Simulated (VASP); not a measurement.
# CsCaH3 (P4/mmm) in VASP: notebook

The runs below take CsCaH3 through single point, with PBE.

All numbers are computed with VASP 6.6.1; they aren't measurements. Logs are shortened: lines on timing, memory, paths and dates and some standing lists are left out, and cuts for length are marked.

### Step 1. The cell of the first run

It takes space group P4/mmm (No. 123, tetragonal). The conventional cell has a = 4.621 Å, b = 4.621 Å, c = 4.714 Å, α = 90.00°, β = 90.00°, γ = 90.00°. Around Cs (site symmetry 4/mmm) lie 12 H at 3.27 to 3.30 Å. Around Ca (site symmetry 4/mmm) lie 6 H at 2.31 to 2.36 Å. Around H (site symmetry mmm) lie 2 Ca at 2.31 Å. Around H (site symmetry 4/mmm) lie 2 Ca at 2.36 Å.

The cell comes from a database or a generator and needn't be the stable form of this composition.

### Step 2. Single point, PBE (strain +0.0200 x Voigt [0, 0, 1, 0, 0, 0], atoms carried along)

INCAR reads:

```
SYSTEM = CsCaH3
ALGO = Normal ; EDIFF = 1E-6
ENCUT = 520 ; GGA = PE
ISIF = 2 ; ISMEAR = 0
LASPH = .True. ; LCHARG = .False.
LREAL = .False. ; LWAVE = .False.
NBANDS = 19 ; NELM = 100
PREC = Accurate ; SIGMA = 0.05
```

KPOINTS reads:

```
k-points
0
Gamma
  6 6 6
  0 0 0
```

POSCAR reads:

```
CsCaH3
1.0
    4.6211860000      0.0000000000      0.0000000000
    0.0000000000      4.6211860000      0.0000000000
    0.0000000000      0.0000000000      4.7136097200
Cs Ca H
1 1 3
Direct
    0.0000000000      0.0000000000      0.0000000000
    0.5000000000      0.5000000000      0.5000000000
    0.5000000000      0.0000000000      0.5000000000
    0.0000000000      0.5000000000      0.5000000000
    0.5000000000      0.5000000000      0.0000000000
```

Potentials or basis: VASP PAW PBE potentials, release 64 (Cs_sv, Ca_sv, H).

Started as:

```bash
cat potpaw_PBE.64/Cs_sv/POTCAR potpaw_PBE.64/Ca_sv/POTCAR potpaw_PBE.64/H/POTCAR > POTCAR
mpirun -np 1 vasp_std > vasp.out
```

OUTCAR:

```text
SYSTEM = CsCaH3
   EDIFF = 1E-6
   ENCUT = 520
   GGA = PE
   ISIF = 2
   ISMEAR = 0
   LASPH = .True.
   LREAL = .False.
   NELM = 100
   PREC = Accurate

 ion  position               nearest neighbor table
   1  0.000  0.000  0.000-
   2  0.500  0.500  0.500-
   3  0.500  0.000  0.500-
   4  0.000  0.500  0.500-
   5  0.500  0.500  0.000-

  LATTYP: Found a simple tetragonal cell.
 ALAT       =     4.6211860000
 C/A-ratio  =     1.0200000000

  Lattice vectors:

 A1 = (   4.6211860000,   0.0000000000,   0.0000000000)
 A2 = (   0.0000000000,   4.6211860000,   0.0000000000)
 A3 = (   0.0000000000,   0.0000000000,   4.7136097200)

Analysis of symmetry for initial positions (statically):
=====================================================================
 Subroutine PRICEL returns:
 Original cell was already a primitive cell.

 Routine SETGRP: Setting up the symmetry group for a
 simple tetragonal supercell.

 Subroutine GETGRP returns: Found 16 space group operations
 (whereof 16 operations were pure point group operations)
 out of a pool of 16 trial point group operations.

The static configuration has the point symmetry D_4h.

Analysis of symmetry for dynamics (positions and initial velocities):
=====================================================================
 Subroutine PRICEL returns:
 Original cell was already a primitive cell.

 Routine SETGRP: Setting up the symmetry group for a
 simple tetragonal supercell.

 Subroutine GETGRP returns: Found 16 space group operations
 (whereof 16 operations were pure point group operations)
 out of a pool of 16 trial point group operations.

The dynamic configuration has the point symmetry D_4h.

 Subroutine INISYM returns: Found 16 space group operations
 (whereof 16 operations are pure point group operations),
 and found     1 'primitive' translations

----------------------------------------------------------------------------------------

                                     Primitive cell

  volume of cell :     100.6608

  direct lattice vectors                    reciprocal lattice vectors
     4.621186000  0.000000000  0.000000000     0.216394666  0.000000000  0.000000000
     0.000000000  4.621186000  0.000000000     0.000000000  0.216394666  0.000000000
     0.000000000  0.000000000  4.713609720     0.000000000  0.000000000  0.212151633

  length of vectors
     4.621186000  4.621186000  4.713609720     0.216394666  0.216394666  0.212151633

  position of ions in fractional coordinates (direct lattice)
     0.000000000  0.000000000  0.000000000
     0.500000000  0.500000000  0.500000000
     0.500000000  0.000000000  0.500000000
     0.000000000  0.500000000  0.500000000
     0.500000000  0.500000000  0.000000000

  ion indices of the primitive-cell ions
   primitive index   ion index
                 1           1
                 2           2
                 3           3
                 4           4
                 5           5

----------------------------------------------------------------------------------------

 KPOINTS: k-points

Automatic generation of k-mesh.
 Grid dimensions read from file:
 generate k-points for:    6    6    6

 Generating k-lattice:

  Cartesian coordinates                     Fractional coordinates (reciprocal lattice)
     0.036065778  0.000000000  0.000000000     0.166666667  0.000000000  0.000000000
     0.000000000  0.036065778  0.000000000     0.000000000  0.166666667  0.000000000
     0.000000000  0.000000000  0.035358606     0.000000000  0.000000000  0.166666667

  Length of vectors
     0.036065778  0.036065778  0.035358606

  Shift w.r.t. Gamma in fractional coordinates (k-lattice)
     0.000000000  0.000000000  0.000000000

 Subroutine IBZKPT returns following result:
 ===========================================

 Found     40 irreducible k-points:

 Following reciprocal coordinates:
            Coordinates               Weight
  0.000000  0.000000  0.000000      1.000000
  0.166667  0.000000  0.000000      4.000000
  0.333333  0.000000  0.000000      4.000000
  0.500000  0.000000  0.000000      2.000000
  0.166667  0.166667  0.000000      4.000000
  0.333333  0.166667  0.000000      8.000000
[... 16 lines left out ...]
  0.333333  0.000000  0.333333      8.000000
  0.500000  0.000000  0.333333      4.000000
 [... further k-points ...]
   k-points           NKPTS =     40   k-points in BZ     NKDIM =     40   number of bands    NBANDS=     19
   number of dos      NEDOS =    301   number of ions     NIONS =      5
   total plane-waves  NPLWV =  46656
   dimension x,y,z NGX =    36 NGY =   36 NGZ =   36
   dimension x,y,z NGXF=    72 NGYF=   72 NGZF=   72
   ions per type =               1   1   3
   NGX,Y,Z   is equivalent  to a cutoff of  12.95, 12.95, 12.70 a.u.
   NGXF,Y,Z  is equivalent  to a cutoff of  25.90, 25.90, 25.39 a.u.
 SYSTEM =  CsCaH3
   PREC   = accura    normal or accurate (medium, high low for compatibility)
   ISTART =      0    job   : 0-new  1-cont  2-samecut
   ICHARG =      2    charge: 1-file 2-atom 10-const
   ISPIN  =      1    spin polarized calculation?
   LNONCOLLINEAR =      F non collinear calculations
   LSORBIT =      F    spin-orbit coupling
   LASPH  =      T    aspherical Exc in radial PAW
   ENCUT  =  520.0 eV  38.22 Ry    6.18 a.u.   8.59  8.59  8.76*2*pi/ulx,y,z
   NELM   =    100;   NELMIN=  2; NELMDL= -5     # of ELM steps
   EDIFF  = 0.1E-05   stopping-criterion for ELM
   LREAL  =      F    real-space projection
   EDIFFG = 0.1E-04   stopping-criterion for IOM
   NSW    =      0    number of steps for IOM
   IBRION =     -1    ionic relax: 0-MD 1-quasi-New 2-CG
   NFREE  =      0    steps in history (QN), initial steepest desc. (CG)
   ISIF   =      2    stress and relaxation
   ISYM   =      2    0-nonsym 1-usesym 2-fastsym
   POTIM  = 0.5000    time-step for ionic-motion
   TEBEG  =    0.0;   TEEND  =   0.0 temperature during run
   PSTRESS=    0.0 pullay stress
   NELECT =      22.0000    total number of electrons
   NUPDOWN=      -1.0000    fix difference up-down
   EMIN   =  10.00;   EMAX   =-10.00  energy-range for DOS
   EFERMI =   0.00;   METHOD = LEGACY
   ISMEAR =     0;   SIGMA  =   0.05  broadening in eV -4-tet -1-fermi 0-gaus
   EFERMI_NEDOS =   21; number of points for ismear=-14 and -15
   IALGO  =     38    algorithm
   IMIX   =      4    mixing-type and parameters
     AMIX     =   0.40;   BMIX     =  1.00
     AMIX_MAG =   1.60;   BMIX_MAG =  1.00
  volume/ion in A,a.u.               =      20.13       135.86
  Fermi-wavevector in a.u.,A,eV,Ry     =   0.986118  1.863493 13.230696  0.972429
  Thomas-Fermi vector in A             =   2.117475
   LORBIT       =      0    0 simple, 1 ext, 2 COOP (PROOUT), +10 PAW based schemes
   GGA     = PE    functional components
   LHFCALC =     F    Hartree Fock is set to
   AEXX    =    0.0000 exact exchange contribution
   IVDW    =     0    specifies the selected vdW correction
   LEPSILON=     F    determine dielectric tensor
   LRPA    =     F    only Hartree local field effects (RPA)
 non-spin polarized calculation
 Gauss-broadening in eV      SIGMA  =   0.05
  energy-cutoff  :      520.00
  volume of cell :      100.66
 maximum number of plane-waves:      2735
 NGX is ok and might be reduce to    36
   NGX = 17   NGY = 17   NGZ = 17

 number of electron      22.0000005 magnetization

 Free energy of the ion-electron system (eV)
  ---------------------------------------------------
  ext. energy  EPLUGINS =         0.00000000
  ---------------------------------------------------
  free energy    TOTEN  =       -14.88305080 eV

  energy without entropy =      -14.88305080  energy(sigma->0) =      -14.88305080

 E-fermi :  -0.2277     XC(G=0):  -7.9744

 val. band max:       -0.5285134341   @ k =   0.5000   0.0000   0.5000
 cond. band min:       2.6007168559   @ k =   0.5000   0.5000   0.0000
 fundamental gap:      3.1292302900
 Fermi energy:        -0.2276976177

 k-point     1 :       0.0000    0.0000    0.0000
  band No.  band energies     occupation
      1     -39.5311      2.00000
      2     -20.6684      2.00000
      3     -20.5421      2.00000
      4     -20.5291      2.00000
      5     -20.5291      2.00000
      6      -7.4136      2.00000
[... 11 lines left out ...]
     18       6.9331      0.00000
     19       6.9331      0.00000

 k-point     2 :       0.1667    0.0000    0.0000
  band No.  band energies     occupation
      1     -39.5310      2.00000
      2     -20.6745      2.00000
      3     -20.5418      2.00000
      4     -20.5288      2.00000
      5     -20.5233      2.00000
      6      -7.5242      2.00000
[... 11 lines left out ...]
     18       6.2959      0.00000
     19       6.4952      0.00000

 k-point     3 :       0.3333    0.0000    0.0000
  band No.  band energies     occupation
      1     -39.5306      2.00000
      2     -20.6867      2.00000
      3     -20.5412      2.00000
      4     -20.5282      2.00000
      5     -20.5118      2.00000
      6      -7.7742      2.00000
[... 11 lines left out ...]
     18       5.5087      0.00000
     19       6.8697      0.00000

 k-point     4 :       0.5000    0.0000    0.0000
  band No.  band energies     occupation
      1     -39.5305      2.00000
      2     -20.6927      2.00000
      3     -20.5409      2.00000
      4     -20.5279      2.00000
      5     -20.5060      2.00000
      6      -7.8879      2.00000
[... 407 lines left out ...]
     18       6.1133      0.00000
     19       7.0634      0.00000

 k-point    23 :       0.3333    0.0000    0.3333
  band No.  band energies     occupation
      1     -39.5303      2.00000
      2     -20.6624      2.00000
      3     -20.5517      2.00000
      4     -20.5277      2.00000
      5     -20.5275      2.00000
      6      -7.7058      2.00000
[... 11 lines left out ...]
     18       6.8460      0.00000
     19       7.2083      0.00000

 k-point    24 :       0.5000    0.0000    0.3333
  band No.  band energies     occupation
      1     -39.5301      2.00000
      2     -20.6514      2.00000
      3     -20.5553      2.00000
      4     -20.5360      2.00000
      5     -20.5273      2.00000
      6      -7.7905      2.00000
[... 11 lines left out ...]
     18       7.2550      0.00000
     19       7.4042      0.00000

 [... further k-points ...]
[... 5 lines left out ...]
  --------------------------------------------------------------------------------------
  -------------------------------------------------------------------------------------
  Total       -0.0909673     -0.0909673     -0.5204984      0.0000000      0.0000000      0.0000000
  in kB       -1.4478892     -1.4478892     -8.2845604      0.0000000      0.0000000      0.0000000
  external PRESSURE =      -3.7267796 kB  Pullay stress =       0.0000000 kB

 VOLUME and BASIS-vectors are now :
 -----------------------------------------------------------------------------
  energy-cutoff  :      520.00
  volume of cell :      100.66
      direct lattice vectors                 reciprocal lattice vectors
     4.621186000  0.000000000  0.000000000     0.216394666  0.000000000  0.000000000
     0.000000000  4.621186000  0.000000000     0.000000000  0.216394666  0.000000000
     0.000000000  0.000000000  4.713609720     0.000000000  0.000000000  0.212151633

 POSITION                                       TOTAL-FORCE (eV/Angst)
 -----------------------------------------------------------------------------------
      0.00000      0.00000      0.00000         0.000000      0.000000      0.000000
      2.31059      2.31059      2.35680         0.000000      0.000000      0.000000
      2.31059      0.00000      2.35680         0.000000      0.000000      0.000000
      0.00000      2.31059      2.35680         0.000000      0.000000      0.000000
      2.31059      2.31059      0.00000         0.000000      0.000000      0.000000
 -----------------------------------------------------------------------------------
    total drift:                                0.000000      0.000000      0.000000

  FREE ENERGIE OF THE ION-ELECTRON SYSTEM (eV)
  ---------------------------------------------------
  free  energy   TOTEN  =       -14.8830508046 eV

  energy  without entropy=      -14.8830508046  energy(sigma->0) =      -14.88305080
```

Wall time 40 s (1 thread of Intel Xeon Platinum 8488C (Sapphire Rapids), shared host); peak memory 0.25 GiB.

Results:

| Quantity | Value |
| --- | --- |
| Free energy | -14.8831 eV |
| Pressure | -0.4 GPa |
| Band gap on the k mesh | 3.13 eV, indirect (least direct gap 3.15 eV) |

Stress tensor (GPa, compression positive):
```
-0.14  0.00  0.00
 0.00 -0.14  0.00
 0.00  0.00 -0.83
```

Levels at points of the mesh, in eV from the valence-band top:
```
           k point  band 7  band 8  band 9  band 10  band 11  band 12  band 13  band 14  band 15  band 16
(0.00, 0.00, 0.00)   -6.86   -6.86   -2.64    -0.61    -0.61     5.59     5.59     5.67     6.40     6.59
(0.50, 0.00, 0.00)   -6.85   -6.82   -1.18    -0.80    -0.35     4.98     5.36     5.41     5.50     5.69
(0.50, 0.50, 0.00)   -7.21   -6.81   -1.34    -0.03    -0.03     3.13     4.44     4.44     5.34     6.00
(0.00, 0.00, 0.50)   -6.83   -6.83   -1.25    -0.81    -0.38     4.97     5.45     5.45     5.69     5.70
(0.50, 0.00, 0.50)   -7.19   -6.79   -1.40    -0.04     0.00     3.15     4.55     4.55     5.19     5.97
(0.50, 0.50, 0.50)   -7.14   -7.11   -0.57    -0.55    -0.55     4.66     4.73     4.73     5.12     6.00
```

Caveat: spin-orbit coupling is left out, which moves the levels of the heavy elements. A k mesh can miss the band edges.

### Step 3. Single point, PBE (strain +0.0350 x Voigt [0, 0, 1, 0, 0, 0], atoms carried along)

INCAR reads:

```
SYSTEM = CsCaH3
PREC = Accurate
ENCUT = 520
EDIFF = 1E-6
ISMEAR = 0
SIGMA = 0.05
LREAL = .False.
LASPH = .True.
NELM = 100
ALGO = Fast
ISIF = 2
LWAVE = .False.
LCHARG = .False.
GGA = PE
NBANDS = 19
```

KPOINTS reads:

```
Automatic mesh
0
Gamma
  6 6 6
  0 0 0
```

Edit POSCAR of step 2 so:

```diff
@@ -4,3 +4,3 @@
     0.0000000000      4.6211860000      0.0000000000
-    0.0000000000      0.0000000000      4.7136097200
+    0.0000000000      0.0000000000      4.7829275100
 Cs Ca H
```

Potentials or basis: VASP PAW PBE potentials, release 64 (Cs_sv, Ca_sv, H).

Started as:

```bash
cat potpaw_PBE.64/Cs_sv/POTCAR potpaw_PBE.64/Ca_sv/POTCAR potpaw_PBE.64/H/POTCAR > POTCAR
mpirun -np 1 vasp_std > vasp.out
```

OUTCAR:

```text
SYSTEM = CsCaH3
   PREC = Accurate
   ENCUT = 520
   EDIFF = 1E-6
   ISMEAR = 0
   LREAL = .False.
   LASPH = .True.
   NELM = 100
   ISIF = 2
   GGA = PE

 ion  position               nearest neighbor table
   1  0.000  0.000  0.000-
   2  0.500  0.500  0.500-
   3  0.500  0.000  0.500-
   4  0.000  0.500  0.500-
   5  0.500  0.500  0.000-

  LATTYP: Found a simple tetragonal cell.
 ALAT       =     4.6211860000
 C/A-ratio  =     1.0350000000

[... 721 lines left out ...]
     18       7.1450      0.00000
     19       7.2675      0.00000

 [... further k-points ...]
[... 5 lines left out ...]
  --------------------------------------------------------------------------------------
  -------------------------------------------------------------------------------------
  Total       -0.1868949     -0.1868949     -0.8977089      0.0000000     -0.0000000      0.0000000
  in kB       -2.9316182     -2.9316182    -14.0813857      0.0000000     -0.0000000      0.0000000
  external PRESSURE =      -6.6482074 kB  Pullay stress =       0.0000000 kB

 VOLUME and BASIS-vectors are now :
 -----------------------------------------------------------------------------
  energy-cutoff  :      520.00
  volume of cell :      102.14
      direct lattice vectors                 reciprocal lattice vectors
     4.621186000  0.000000000  0.000000000     0.216394666  0.000000000  0.000000000
     0.000000000  4.621186000  0.000000000     0.000000000  0.216394666  0.000000000
     0.000000000  0.000000000  4.782927510     0.000000000  0.000000000  0.209076972

 POSITION                                       TOTAL-FORCE (eV/Angst)
 -----------------------------------------------------------------------------------
      0.00000      0.00000      0.00000         0.000000      0.000000      0.000000
      2.31059      2.31059      2.39146         0.000000      0.000000      0.000000
      2.31059      0.00000      2.39146         0.000000      0.000000      0.000000
      0.00000      2.31059      2.39146         0.000000      0.000000      0.000000
      2.31059      2.31059      0.00000         0.000000      0.000000      0.000000
 -----------------------------------------------------------------------------------
    total drift:                                0.000000      0.000000      0.000000

  FREE ENERGIE OF THE ION-ELECTRON SYSTEM (eV)
  ---------------------------------------------------
  free  energy   TOTEN  =       -14.8733066535 eV

  energy  without entropy=      -14.8733066535  energy(sigma->0) =      -14.87330665
```

OSZICAR:

```text
N       E                     dE             d eps       ncg     rms          rms(c)
DAV:   1     0.143403599996E+03    0.14340E+03   -0.10227E+04  1520   0.102E+03
DAV:   2    -0.556878041004E+01   -0.14897E+03   -0.14535E+03  1866   0.241E+02
DAV:   3    -0.159481020596E+02   -0.10379E+02   -0.10342E+02  2539   0.560E+01
DAV:   4    -0.163929211437E+02   -0.44482E+00   -0.44455E+00  2259   0.813E+00
DAV:   5    -0.164011423987E+02   -0.82213E-02   -0.82209E-02  2133   0.946E-01    0.671E+00
RMM:   6    -0.151819269459E+02    0.12192E+01   -0.10090E+00  1639   0.332E+00    0.342E+00
RMM:   7    -0.148724890212E+02    0.30944E+00   -0.20755E+00  2102   0.460E+00    0.996E-01
RMM:   8    -0.149067024883E+02   -0.34213E-01   -0.22886E-01  1825   0.215E+00    0.959E-01
RMM:   9    -0.148721377361E+02    0.34565E-01   -0.44912E-02  2029   0.105E+00    0.238E-01
RMM:  10    -0.148726356573E+02   -0.49792E-03   -0.18495E-02  2190   0.494E-01    0.924E-02
RMM:  11    -0.148733855179E+02   -0.74986E-03   -0.40640E-03  2265   0.241E-01    0.125E-01
RMM:  12    -0.148735057578E+02   -0.12024E-03   -0.24948E-03  2202   0.193E-01    0.188E-01
RMM:  13    -0.148732652694E+02    0.24049E-03   -0.82392E-04  2072   0.177E-01    0.171E-02
RMM:  14    -0.148732974305E+02   -0.32161E-04   -0.28932E-04  2364   0.612E-02    0.126E-02
RMM:  15    -0.148733068564E+02   -0.94259E-05   -0.79993E-05  2218   0.257E-02    0.138E-02
RMM:  16    -0.148733048249E+02    0.20315E-05   -0.36309E-05  2159   0.209E-02    0.194E-03
RMM:  17    -0.148733061737E+02   -0.13488E-05   -0.15219E-05  2046   0.133E-02    0.683E-03
RMM:  18    -0.148733066535E+02   -0.47978E-06   -0.48171E-06  1838   0.917E-03
   1 F= -.14873307E+02 E0= -.14873307E+02  d E =-.519973E-12
```

Wall time 56 s (1 thread of Intel Xeon Platinum 8488C (Sapphire Rapids), shared host); peak memory 0.25 GiB.

Results:

```
Free energy            : -14.8733 eV
Pressure               : -0.7 GPa
Band gap on the k mesh : 3.12 eV, indirect (least direct gap 3.14 eV)
```

Caveat: spin-orbit coupling is left out, which moves the levels of the heavy elements.
